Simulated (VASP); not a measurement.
# GaNi (Pm-3m) in VASP: further runs

Runs on GaNi. Level: PBEsol. Tasks: single point.

Program: VASP 6.6.1. These are calculated values, not measurements. Logs are shortened: lines on timing, memory, paths and dates and some standing lists are left out, and cuts for length are marked.

## (1) The cell of the first run

The structure is cubic, space group Pm-3m (No. 221). The conventional cell has a = 2.753 Å, b = 2.753 Å, c = 2.753 Å, α = 90.00°, β = 90.00°, γ = 90.00°. Within 3.1 Å of Ga (site symmetry m-3m) lie 8 Ni at 2.38 Å and 6 Ga at 2.75 Å. Within 3.1 Å of Ni (site symmetry m-3m) lie 8 Ga at 2.38 Å and 6 Ni at 2.75 Å.

## (2) Single point, PBEsol (10.43 Å³/atom)

INCAR

```
  PREC = Accurate
  ENCUT = 520
  EDIFF = 1E-7
  ISMEAR = 0
  SIGMA = 0.1
  LREAL = F
  LASPH = T
  NELM = 100
  ALGO = Normal
  ISIF = 2
  LWAVE = F
  LCHARG = F
  GGA = PS
  NBANDS = 18
```

KPOINTS

```
Automatic mesh
0
Gamma
  14 14 14
```

POSCAR

```
GaNi
1.0
    2.7529998851      0.0000000000      0.0000000000
    0.0000000000      2.7529998851      0.0000000000
    0.0000000000      0.0000000000      2.7529998851
Ga Ni
1 1
Direct
    0.0000000000      0.0000000000      0.0000000000
    0.5000000000      0.5000000000      0.5000000000
```

Potentials or basis: VASP PAW PBE potentials, release 64 (Ga_d, Ni).

Command:

```sh
$ cat potpaw_PBE.64/Ga_d/POTCAR potpaw_PBE.64/Ni/POTCAR > POTCAR
$ mpirun -np 1 vasp_std > vasp.out
```

OUTCAR:

```text
PREC = Accurate
   ENCUT = 520
   EDIFF = 1E-7
   ISMEAR = 0
   LREAL = F
   LASPH = T
   NELM = 100
   ISIF = 2
   GGA = PS

 ion  position               nearest neighbor table
   1  0.000  0.000  0.000-   2 2.38   2 2.38   2 2.38   2 2.38   2 2.38   2 2.38   2 2.38   2 2.38

   2  0.500  0.500  0.500-   1 2.38   1 2.38   1 2.38   1 2.38   1 2.38   1 2.38   1 2.38   1 2.38

  LATTYP: Found a simple cubic cell.
 ALAT       =     2.7529998851

  Lattice vectors:

 A1 = (   2.7529998851,   0.0000000000,   0.0000000000)
 A2 = (   0.0000000000,   2.7529998851,   0.0000000000)
 A3 = (   0.0000000000,   0.0000000000,   2.7529998851)

Analysis of symmetry for initial positions (statically):
=====================================================================
 Subroutine PRICEL returns:
 Original cell was already a primitive cell.

 Routine SETGRP: Setting up the symmetry group for a
 simple cubic supercell.

 Subroutine GETGRP returns: Found 48 space group operations
 (whereof 48 operations were pure point group operations)
 out of a pool of 48 trial point group operations.

The static configuration has the point symmetry O_h .

Analysis of symmetry for dynamics (positions and initial velocities):
=====================================================================
 Subroutine PRICEL returns:
 Original cell was already a primitive cell.

 Routine SETGRP: Setting up the symmetry group for a
 simple cubic supercell.

 Subroutine GETGRP returns: Found 48 space group operations
 (whereof 48 operations were pure point group operations)
 out of a pool of 48 trial point group operations.

The dynamic configuration has the point symmetry O_h .

 Subroutine INISYM returns: Found 48 space group operations
 (whereof 48 operations are pure point group operations),
 and found     1 'primitive' translations

----------------------------------------------------------------------------------------

                                     Primitive cell

  volume of cell :      20.8650

  direct lattice vectors                    reciprocal lattice vectors
     2.752999885  0.000000000  0.000000000     0.363240117  0.000000000  0.000000000
     0.000000000  2.752999885  0.000000000     0.000000000  0.363240117  0.000000000
     0.000000000  0.000000000  2.752999885     0.000000000  0.000000000  0.363240117

  length of vectors
     2.752999885  2.752999885  2.752999885     0.363240117  0.363240117  0.363240117

  position of ions in fractional coordinates (direct lattice)
     0.000000000  0.000000000  0.000000000
     0.500000000  0.500000000  0.500000000

  ion indices of the primitive-cell ions
   primitive index   ion index
                 1           1
                 2           2

----------------------------------------------------------------------------------------

 KPOINTS: Automatic mesh

Automatic generation of k-mesh.
 Grid dimensions read from file:
 generate k-points for:   14   14   14

 Generating k-lattice:

  Cartesian coordinates                     Fractional coordinates (reciprocal lattice)
     0.025945723  0.000000000  0.000000000     0.071428571  0.000000000  0.000000000
     0.000000000  0.025945723  0.000000000     0.000000000  0.071428571  0.000000000
     0.000000000  0.000000000  0.025945723     0.000000000  0.000000000  0.071428571

  Length of vectors
     0.025945723  0.025945723  0.025945723

  Shift w.r.t. Gamma in fractional coordinates (k-lattice)
     0.000000000  0.000000000  0.000000000

 Subroutine IBZKPT returns following result:
 ===========================================

 Found    120 irreducible k-points:

 Following reciprocal coordinates:
            Coordinates               Weight
  0.000000  0.000000  0.000000      1.000000
  0.071429  0.000000  0.000000      6.000000
  0.142857  0.000000  0.000000      6.000000
  0.214286  0.000000  0.000000      6.000000
  0.285714  0.000000  0.000000      6.000000
  0.357143  0.000000  0.000000      6.000000
[... 16 lines left out ...]
  0.285714  0.214286  0.000000     24.000000
  0.357143  0.214286  0.000000     24.000000
 [... further k-points ...]
   k-points           NKPTS =    120   k-points in BZ     NKDIM =    120   number of bands    NBANDS=     18
   number of dos      NEDOS =    301   number of ions     NIONS =      2
   total plane-waves  NPLWV =   8000
   dimension x,y,z NGX =    20 NGY =   20 NGZ =   20
   dimension x,y,z NGXF=    40 NGYF=   40 NGZF=   40
   ions per type =               1   1
   NGX,Y,Z   is equivalent  to a cutoff of  12.08, 12.08, 12.08 a.u.
   NGXF,Y,Z  is equivalent  to a cutoff of  24.15, 24.15, 24.15 a.u.
 SYSTEM =  unknown system
   PREC   = accura    normal or accurate (medium, high low for compatibility)
   ISTART =      0    job   : 0-new  1-cont  2-samecut
   ICHARG =      2    charge: 1-file 2-atom 10-const
   ISPIN  =      1    spin polarized calculation?
   LNONCOLLINEAR =      F non collinear calculations
   LSORBIT =      F    spin-orbit coupling
   LASPH  =      T    aspherical Exc in radial PAW
   ENCUT  =  520.0 eV  38.22 Ry    6.18 a.u.   5.12  5.12  5.12*2*pi/ulx,y,z
   NELM   =    100;   NELMIN=  2; NELMDL= -5     # of ELM steps
   EDIFF  = 0.1E-06   stopping-criterion for ELM
   LREAL  =      F    real-space projection
   EDIFFG = 0.1E-05   stopping-criterion for IOM
   NSW    =      0    number of steps for IOM
   IBRION =     -1    ionic relax: 0-MD 1-quasi-New 2-CG
   NFREE  =      0    steps in history (QN), initial steepest desc. (CG)
   ISIF   =      2    stress and relaxation
   ISYM   =      2    0-nonsym 1-usesym 2-fastsym
   POTIM  = 0.5000    time-step for ionic-motion
   TEBEG  =    0.0;   TEEND  =   0.0 temperature during run
   PSTRESS=    0.0 pullay stress
   NELECT =      23.0000    total number of electrons
   NUPDOWN=      -1.0000    fix difference up-down
   EMIN   =  10.00;   EMAX   =-10.00  energy-range for DOS
   EFERMI =   0.00;   METHOD = LEGACY
   ISMEAR =     0;   SIGMA  =   0.10  broadening in eV -4-tet -1-fermi 0-gaus
   EFERMI_NEDOS =   21; number of points for ismear=-14 and -15
   IALGO  =     38    algorithm
   IMIX   =      4    mixing-type and parameters
     AMIX     =   0.40;   BMIX     =  1.00
     AMIX_MAG =   1.60;   BMIX_MAG =  1.00
  volume/ion in A,a.u.               =      10.43        70.40
  Fermi-wavevector in a.u.,A,eV,Ry     =   1.691134  3.195779 38.911748  2.859933
  Thomas-Fermi vector in A             =   2.772955
   LORBIT       =      0    0 simple, 1 ext, 2 COOP (PROOUT), +10 PAW based schemes
   GGA     = PS    functional components
   LHFCALC =     F    Hartree Fock is set to
   AEXX    =    0.0000 exact exchange contribution
   IVDW    =     0    specifies the selected vdW correction
   LEPSILON=     F    determine dielectric tensor
   LRPA    =     F    only Hartree local field effects (RPA)
 non-spin polarized calculation
 Gauss-broadening in eV      SIGMA  =   0.10
  energy-cutoff  :      520.00
  volume of cell :       20.87
 maximum number of plane-waves:       587
   NGX = 11   NGY = 11   NGZ = 11

 number of electron      23.0000033 magnetization

 Free energy of the ion-electron system (eV)
  ---------------------------------------------------
  ext. energy  EPLUGINS =         0.00000000
  ---------------------------------------------------
  free energy    TOTEN  =       -10.08459292 eV

  energy without entropy =      -10.08110705  energy(sigma->0) =      -10.08284998

 E-fermi :  11.3909     XC(G=0): -14.0943

 val. band max:       11.2747912804   @ k =   0.3571   0.2857   0.0714
 cond. band min:      11.3947952773   @ k =   0.4286   0.3571   0.2143
 fundamental gap:      0.1200039969
 Fermi energy:        11.3909442362

 k-point     1 :       0.0000    0.0000    0.0000
  band No.  band energies     occupation
      1      -4.2326      2.00000
      2      -4.2326      2.00000
      3      -3.7323      2.00000
      4      -3.7323      2.00000
      5      -3.7323      2.00000
      6      -2.1826      2.00000
[... 10 lines left out ...]
     17      25.4842      0.00000
     18      35.4443      0.00000

 k-point     2 :       0.0714    0.0000    0.0000
  band No.  band energies     occupation
      1      -4.2282      2.00000
      2      -4.2142      2.00000
      3      -3.7393      2.00000
      4      -3.7393      2.00000
      5      -3.7306      2.00000
      6      -2.0762      2.00000
[... 10 lines left out ...]
     17      25.9624      0.00000
     18      34.5281      0.00000

 k-point     3 :       0.1429    0.0000    0.0000
  band No.  band energies     occupation
      1      -4.2159      2.00000
      2      -4.1645      2.00000
      3      -3.7587      2.00000
      4      -3.7587      2.00000
      5      -3.7257      2.00000
      6      -1.7557      2.00000
[... 10 lines left out ...]
     17      27.7240      0.00000
     18      32.8803      0.00000

 k-point     4 :       0.2143    0.0000    0.0000
  band No.  band energies     occupation
      1      -4.1981      2.00000
      2      -4.0965      2.00000
      3      -3.7867      2.00000
      4      -3.7867      2.00000
      5      -3.7187      2.00000
      6      -1.2196      2.00000
[... 10 lines left out ...]
     17      30.4313      0.00000
     18      31.2685      0.00000

 k-point     5 :       0.2857    0.0000    0.0000
  band No.  band energies     occupation
      1      -4.1782      2.00000
      2      -4.0249      2.00000
      3      -3.8175      2.00000
      4      -3.8175      2.00000
      5      -3.7108      2.00000
      6      -0.4712      2.00000
[... 10 lines left out ...]
     17      29.4596      0.00000
     18      29.4668      0.00000

 k-point     6 :       0.3571    0.0000    0.0000
  band No.  band energies     occupation
      1      -4.1603      2.00000
      2      -3.9631      2.00000
      3      -3.8451      2.00000
      4      -3.8451      2.00000
      5      -3.7038      2.00000
      6       0.4774      2.00000
[... 10 lines left out ...]
     17      27.4952      0.00000
     18      27.4952      0.00000

 k-point     7 :       0.4286    0.0000    0.0000
  band No.  band energies     occupation
      1      -4.1479      2.00000
      2      -3.9214      2.00000
      3      -3.8641      2.00000
      4      -3.8641      2.00000
      5      -3.6989      2.00000
      6       1.5979      2.00000
[... 10 lines left out ...]
     17      25.7104      0.00000
     18      26.0079      0.00000

 k-point     8 :       0.5000    0.0000    0.0000
  band No.  band energies     occupation
      1      -4.1435      2.00000
      2      -3.9067      2.00000
      3      -3.8709      2.00000
      4      -3.8709      2.00000
      5      -3.6971      2.00000
      6       2.5966      2.00000
[... 10 lines left out ...]
     17      24.6145      0.00000
     18      26.4366      0.00000
[... 229 lines left out ...]
     17      27.8533      0.00000
     18      28.5015      0.00000

 k-point    20 :       0.4286    0.1429    0.0000
  band No.  band energies     occupation
      1      -4.1085      2.00000
      2      -3.9367      2.00000
      3      -3.8687      2.00000
      4      -3.8643      2.00000
      5      -3.7368      2.00000
      6       1.9434      2.00000
[... 10 lines left out ...]
     17      26.1429      0.00000
     18      28.1169      0.00000

 k-point    21 :       0.5000    0.1429    0.0000
  band No.  band energies     occupation
      1      -4.1043      2.00000
      2      -3.9451      2.00000
      3      -3.8759      2.00000
      4      -3.8489      2.00000
      5      -3.7358      2.00000
      6       2.8216      2.00000
[... 10 lines left out ...]
     17      25.1759      0.00000
     18      27.7631      0.00000

 k-point    22 :       0.2143    0.2143    0.0000
  band No.  band energies     occupation
      1      -4.1301      2.00000
      2      -3.9823      2.00000
      3      -3.8857      2.00000
      4      -3.7953      2.00000
      5      -3.7699      2.00000
      6      -0.2805      2.00000
[... 10 lines left out ...]
     17      29.5216      0.00000
     18      31.2250      0.00000

 k-point    23 :       0.2857    0.2143    0.0000
  band No.  band energies     occupation
      1      -4.1090      2.00000
      2      -3.9368      2.00000
      3      -3.9053      2.00000
      4      -3.8226      2.00000
      5      -3.7766      2.00000
      6       0.4364      2.00000
[... 10 lines left out ...]
     17      30.0704      0.00000
     18      30.1251      0.00000

 k-point    24 :       0.3571    0.2143    0.0000
  band No.  band energies     occupation
      1      -4.0926      2.00000
      2      -3.9804      2.00000
      3      -3.8525      2.00000
      4      -3.8368      2.00000
      5      -3.7770      2.00000
      6       1.3327      2.00000
[... 10 lines left out ...]
     17      28.2552      0.00000
     18      29.0146      0.00000

 [... further k-points ...]
[... 5 lines left out ...]
  --------------------------------------------------------------------------------------
  -------------------------------------------------------------------------------------
  Total        4.0345110      4.0345110      4.0345110     -0.0000000     -0.0000000     -0.0000000
  in kB      309.8010624    309.8010624    309.8010624     -0.0000000     -0.0000000     -0.0000000
  external PRESSURE =     309.8010624 kB  Pullay stress =       0.0000000 kB

 VOLUME and BASIS-vectors are now :
 -----------------------------------------------------------------------------
  energy-cutoff  :      520.00
  volume of cell :       20.87
      direct lattice vectors                 reciprocal lattice vectors
     2.752999885  0.000000000  0.000000000     0.363240117  0.000000000  0.000000000
     0.000000000  2.752999885  0.000000000     0.000000000  0.363240117  0.000000000
     0.000000000  0.000000000  2.752999885     0.000000000  0.000000000  0.363240117

 POSITION                                       TOTAL-FORCE (eV/Angst)
 -----------------------------------------------------------------------------------
      0.00000      0.00000      0.00000         0.000000      0.000000      0.000000
      1.37650      1.37650      1.37650         0.000000      0.000000      0.000000
 -----------------------------------------------------------------------------------
    total drift:                               -0.000000      0.000000      0.000000

  FREE ENERGIE OF THE ION-ELECTRON SYSTEM (eV)
  ---------------------------------------------------
  free  energy   TOTEN  =       -10.0845929169 eV

  energy  without entropy=      -10.0811070483  energy(sigma->0) =      -10.08284998
```

Run time: 16 s. Hardware: 1 thread of Intel Xeon 6975P-C (Granite Rapids), shared host; peak memory 0.16 GiB.

Results:

```yaml
Free_energy: -10.0846 eV
Pressure: 31.0 GPa
Band_gap_on_the_k_mesh: zero (an odd number of electrons rules out a gap without spin polarisation)
```

Levels at points of the mesh, in eV from the Fermi level:
| k point | band 10 | band 11 | band 12 | band 13 | band 14 | band 15 |
| --- | --- | --- | --- | --- | --- | --- |
| (0.00, 0.00, 0.00) | -1.72 | -1.72 | 5.33 | 5.33 | 5.33 | 11.45 |
| (0.50, 0.00, 0.00) | -2.77 | -1.73 | -0.75 | 11.48 | 11.48 | 12.25 |
| (0.50, 0.50, 0.00) | -2.21 | -2.21 | -1.16 | 2.06 | 2.80 | 12.82 |
| (0.50, 0.50, 0.50) | -1.12 | 1.42 | 3.62 | 3.62 | 3.62 | 4.60 |

Caveat: the PAW data sets were made with another functional, which shifts forces and pressure a little.

[end of part 1 of 2]
